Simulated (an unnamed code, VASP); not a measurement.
# TaN: VASP beside the unnamed code, part 2 of 2

One calculation is typed for both programs; each brings its own data sets. How far apart do they land? The cell is taken from a series of runs on this material, whose earlier steps may have relaxed, scaled, displaced or heated it; both programs get it as it stands.

VASP 6.6.1 and the unnamed code.

So far. Step 5 (unnamed code: single point, PBEsol, pair 2): The run ends at a pressure of -0.02 GPa, with forces up to 1.1 eV/Å.

## Step 6: VASP: single point, PBEsol, pair 2

Level of this step: PBEsol; plane waves and PAW (Ta_pv, N) (VASP).

The same cell, functional, mesh and smearing now go to VASP, with its own data sets.

The input, INCAR:

```
SYSTEM = TaN
PREC = Accurate
ENCUT = 600
EDIFF = 1E-06
NELM = 120
ISMEAR = 1
SIGMA = 0.2
LREAL = .FALSE.
ALGO = Normal
GGA = PS
NBANDS = 22
LASPH = .TRUE.
LORBIT = 11
LWAVE = .FALSE.
LCHARG = .FALSE.
ISIF = 2
GGA_COMPAT = .FALSE.
KPAR = 2
```

The input, POSCAR:

```
TaN
1.0
    0.0000000000     -2.1873937018     -2.1873937018
    0.0000000000      2.1873937018     -2.1873937018
    4.3747874036      0.0000000000      0.0000000000
Ta N
2 2
Direct
    0.5000000000      0.5000000000      0.9913629228
    0.0000000000      0.0000000000      0.5086370772
    0.5000000000      0.5000000000      0.4817133971
    0.0000000000      0.0000000000      0.0182866029
```

The input, KPOINTS:

```
Automatic mesh
0
Gamma
14 14 10
0 0 0
```

The projector-augmented-wave data sets are Ta_pv and N (PBE family, release 64).

Command:

```sh
$ mpirun -np 2 vasp_std
```

Numbers of over 12 decimals in the logs are rounded to 6 here.

What it wrote:

```text
[banner, memory and clock lines left out]
running    2 mpi-ranks, on    1 nodes
[...]
[... a notice as in an earlier step ...]

 LDA part: xc-table for (Slater+PW92), standard interpolation
 POSCAR, INCAR and KPOINTS ok, starting setup
[...]
entering main loop
       N       E                     dE             d eps       ncg     rms          rms(c)
DAV:   1     0.277838067478E+03    0.27784E+03   -0.19316E+04  9504   0.173E+03
DAV:   2    -0.364470447501E+02   -0.31429E+03   -0.30109E+03 10998   0.467E+02
DAV:   3    -0.517734606270E+02   -0.15326E+02   -0.14873E+02 12180   0.956E+01
DAV:   4    -0.520504728424E+02   -0.27701E+00   -0.27447E+00 11556   0.122E+01
[...]
DAV:  11    -0.464788570947E+02    0.13912E-03   -0.43442E-04 11680   0.156E-01    0.199E-02
DAV:  12    -0.464788569298E+02    0.16486E-06   -0.50801E-05 11596   0.486E-02    0.505E-03
DAV:  13    -0.464788562711E+02    0.65872E-06   -0.15217E-06  7944   0.938E-03
   1 F= -.46478856E+02 E0= -.46478619E+02  d E =-.712101E-03
```

Parts of OUTCAR (step 6):

```text
  Total        1.4102205     -0.2718846     -0.2718846      0.0000000      0.0000000      0.0000000
  in kB       53.9705370    -10.4052933    -10.4052933      0.0000000      0.0000000      0.0000000
  external PRESSURE =      11.0533168 kB  Pullay stress =       0.0000000 kB

 POSITION                                       TOTAL-FORCE (eV/Angst)
 -----------------------------------------------------------------------------------
      4.33700      0.00000     -2.18739        -1.123300      0.000000      0.000000
      2.22518      0.00000      0.00000         1.123300     -0.000000     -0.000000
      2.10739      0.00000     -2.18739         0.083065     -0.000000      0.000000
      0.08000      0.00000      0.00000        -0.083065      0.000000     -0.000000
 -----------------------------------------------------------------------------------
    total drift:                                0.000000      0.000000     -0.000000

  FREE ENERGIE OF THE ION-ELECTRON SYSTEM (eV)
  ---------------------------------------------------
  free  energy   TOTEN  =       -46.4788562711 eV

  energy  without entropy=      -46.4781441702  energy(sigma->0) =      -46.47861890

[... 2 parts as in an earlier step ...]

[... 1 further part left out ...]
[key lines of the parts left out:]
E-fermi :   9.4580
```

The run ends at a pressure of 1.11 GPa, with forces up to 1.1 eV/Å.

## Step 7: Comparison

What differs besides the data sets and the points named for the pairs above, as far as they apply: the data sets hold 36 valence electrons in the unnamed code (on its PAW soft_1 files) and 32 in VASP. Total energies have different zeros and are not compared.

Compared:

| quantity | unnamed code | VASP | difference |
| --- | --- | --- | --- |
| pressure (GPa) | -0.02 | 1.11 | -1.12 |

Forces (eV/Å; atoms numbered as in POSCAR):

| atom | unnamed code x, y, z | VASP x, y, z |
| --- | --- | --- |
| Ta1 | -1.104, 0.000, 0.000 | -1.123, 0.000, 0.000 |
| Ta2 | 1.104, 0.000, 0.000 | 1.123, 0.000, 0.000 |
| N3 | 0.077, 0.000, 0.000 | 0.083, 0.000, 0.000 |
| N4 | -0.077, 0.000, 0.000 | -0.083, 0.000, 0.000 |

The forces differ by 8.1 meV/Å r.m.s., which is 1.8 % of the r.m.s. force of 0.460 eV/Å (both taken over all components).

## Step 8: VASP: single point, PBEsol, pair 3

A single point takes one fixed geometry, so differences don't come from the geometry; what else differs is listed under the comparison.

INCAR is that of step 6.

The input, POSCAR:

```
TaN
1.0
    0.0000000000     -2.1873937018     -2.1873937018
    0.0000000000      2.1873937018     -2.1873937018
    4.3747874036      0.0000000000      0.0000000000
Ta N
2 2
Direct
    0.5000000000      0.5000000000      0.9848851148
    0.0000000000      0.0000000000      0.5151148852
    0.5000000000      0.5000000000      0.4679984449
    0.0000000000      0.0000000000      0.0320015551
```

KPOINTS is that of step 6.

Command:

```sh
$ mpirun -np 2 vasp_std
```

What it wrote:

```text
[... set-up lines as in an earlier step ...]
 entering main loop
       N       E                     dE             d eps       ncg     rms          rms(c)
DAV:   1     0.277821536447E+03    0.27782E+03   -0.19246E+04  9504   0.174E+03
DAV:   2    -0.365851687100E+02   -0.31441E+03   -0.30129E+03 10994   0.467E+02
DAV:   3    -0.518078423082E+02   -0.15223E+02   -0.14801E+02 12164   0.956E+01
DAV:   4    -0.520764537455E+02   -0.26861E+00   -0.26573E+00 11488   0.122E+01
[...]
DAV:  11    -0.465184156154E+02    0.10702E-03   -0.35518E-04 11758   0.146E-01    0.183E-02
DAV:  12    -0.465184156672E+02   -0.51713E-07   -0.44161E-05 11574   0.460E-02    0.545E-03
DAV:  13    -0.465184149940E+02    0.67319E-06   -0.18949E-06  8748   0.104E-02
   1 F= -.46518415E+02 E0= -.46518587E+02  d E =0.516072E-03
```

Hardware: 2 MPI ranks of AMD EPYC 9R14 (Zen 4), shared host.

Parts of OUTCAR (step 8):

```text
  Total        3.2041962     -1.0528379     -1.0528379      0.0000000      0.0000000      0.0000000
  in kB      122.6277678    -40.2931492    -40.2931492      0.0000000      0.0000000      0.0000000
  external PRESSURE =      14.0138231 kB  Pullay stress =       0.0000000 kB

 POSITION                                       TOTAL-FORCE (eV/Angst)
 -----------------------------------------------------------------------------------
      4.30866      0.00000     -2.18739        -1.310446      0.000000      0.000000
      2.25352      0.00000      0.00000         1.310446     -0.000000     -0.000000
      2.04739      0.00000     -2.18739         0.500583      0.000000      0.000000
      0.14000      0.00000      0.00000        -0.500583     -0.000000     -0.000000
 -----------------------------------------------------------------------------------
    total drift:                                0.000000      0.000000     -0.000000

  FREE ENERGIE OF THE ION-ELECTRON SYSTEM (eV)
  ---------------------------------------------------
  free  energy   TOTEN  =       -46.5184149940 eV

  energy  without entropy=      -46.5189310657  energy(sigma->0) =      -46.51858702

[... 2 parts as in an earlier step ...]

[... 1 further part left out ...]
[key lines of the parts left out:]
E-fermi :   9.3315
```

The run ends at a pressure of 1.40 GPa, with forces up to 1.3 eV/Å.

## Step 9: unnamed code: single point, PBEsol, pair 3

The same cell, functional, mesh and smearing now go to the unnamed code, which takes its cutoff from its data sets.

The cell is taken from a series of runs on this material, whose earlier steps may have relaxed, scaled, displaced or heated it; both programs get it as it stands.

The input, input.yaml:

```yaml
crystal:
  lattice:
    - [0.0, -2.1873937018, -2.1873937018]
    - [0.0, 2.1873937018, -2.1873937018]
    - [4.3747874036, 0.0, 0.0]
  atoms:
    - { symbol: Ta, position: [0.5, 0.5, -0.0151148852] }
    - { symbol: Ta, position: [0.0, 0.0, 0.5151148852] }
    - { symbol: "N", position: [0.5, 0.5, 0.4679984449] }
    - { symbol: "N", position: [0.0, 0.0, 0.0320015551] }
kpoints:
  mp_grid: { grid: [14, 14, 10] }
hamiltonian:
  xc: pbesol
  pseudopotentials: { kind: paw, paw: { folder: soft_1 }, xc_functional: pbe }
scf:
  occupations: { method: methfessel_paxton, width: 0.2 }
output:
  forces: true
  stress: true
  eigenvalues: true
```

Command:

```sh
$ dft run input.yaml --threads 4 --pin off --max-ram 10240MiB --backend cpu --events-out ev --progress --plain --runs-dir out
```

What it wrote:

```text
[...]
Crystal: 4 atoms, lattice volume = 41.864 Å³
Basis set: ecut = 420 eV, 823 PW (Γ), exchange–correlation on 48×48×60 points (8 copies of the dense FFT grid, shifted against one another)
Bands: 22, of which v1, the nominal top of the filled ones, is band 18 counted from 1 (17 counted from 0)
Symmetry: 16 space group operations
[...]
k-points: 216 of 1960
[...]
--- Band table (eV; the first three rows and the last of 216) ---
  k-point 0: bands = [... 14 lower, 17.9459, 18.0165, 18.0165, 19.6520, 19.9397, 19.9397, 21.8124, 22.1264]
  k-point 1: bands = [... 14 lower, 17.3350, 17.9275, 17.9275, 19.5223, 20.1758, 20.1758, 21.8541, 22.6260]
  k-point 2: bands = [... 14 lower, 16.6331, 17.7499, 17.7499, 19.1723, 20.7555, 20.7555, 21.9763, 23.0526]
  k-point 215: bands = [... 14 lower, 15.7445, 15.7445, 20.2438, 20.2438, 23.3099, 23.3099, 25.4429, 25.4429]
[key lines of the parts left out:]
SCF converged after 7 iterations
Free energy (F): -20376.054820 eV
Fermi energy:    21.560281 eV
P = ⅓ Tr σ = 0.2894 GPa (2.894 kbar)
```

It took 2.8 s on 4 threads of Arm Neoverse V1, shared host; peak memory 0.44 GiB.

The run ends at a pressure of 0.29 GPa, with forces up to 1.3 eV/Å.

## Step 10: Comparison

What differs besides the data sets and the points named for the pairs above, as far as they apply: the data sets hold 36 valence electrons in the unnamed code (on its PAW soft_1 files) and 32 in VASP. Total energies have different zeros and are not compared.

The two programs side by side:

| quantity | unnamed code | VASP | difference |
| --- | --- | --- | --- |
| pressure (GPa) | 0.29 | 1.40 | -1.11 |

Forces (eV/Å; atoms numbered as in POSCAR):

| atom | unnamed code x, y, z | VASP x, y, z |
| --- | --- | --- |
| Ta1 | -1.278, 0.000, 0.000 | -1.310, 0.000, 0.000 |
| Ta2 | 1.278, 0.000, 0.000 | 1.310, 0.000, 0.000 |
| N3 | 0.491, 0.000, 0.000 | 0.501, 0.000, 0.000 |
| N4 | -0.491, 0.000, 0.000 | -0.501, 0.000, 0.000 |

The forces differ by 14 meV/Å r.m.s., which is 2.4 % of the r.m.s. force of 0.573 eV/Å (both taken over all components).

## Step 11: Summary of results

* difference in pressure (single point, PBEsol, pair 1): -1.1 GPa
* difference in pressure (single point, PBEsol, pair 2): -1.1 GPa
* r.m.s. force difference (single point, PBEsol, pair 2): 1.8 % of the r.m.s. force
* difference in pressure (single point, PBEsol, pair 3): -1.1 GPa
* r.m.s. force difference (single point, PBEsol, pair 3): 2.4 % of the r.m.s. force

In words: The difference in pressure is -1.1 GPa (single point, PBEsol, pair 1), beyond the 1 GPa picked in this series as the mark of a large difference. The data sets hold unlike numbers of valence electrons (36 in the unnamed code and 32 in VASP), so part of the differences may come from the potentials. What causes the difference of the single point, PBEsol, pair 1 pair stays open here. What causes the difference of the single point, PBEsol, pair 2 pair stays open here. What causes the difference of the single point, PBEsol, pair 3 pair stays open here. 5 further pairs of this series are not shown here. Such differences can come from data sets, numerical settings and the points named under the comparisons, not from the functional's error against experiment.

[Lines on the potential files, build, host, timing and source positions are cut from VASP's logs without a mark.]

[Logs are printed without paths, hosts, clocks, repeated set-up lines and the standing remarks that a program may print on its own settings, such as how far it seeks lower states.]

[Hosts, paths, dates, database ids (printed as entryN), source tags and the programs' standing remarks are cut or masked in the printed files.]

[VASP runs that did not converge can be left out without a line of their own.]
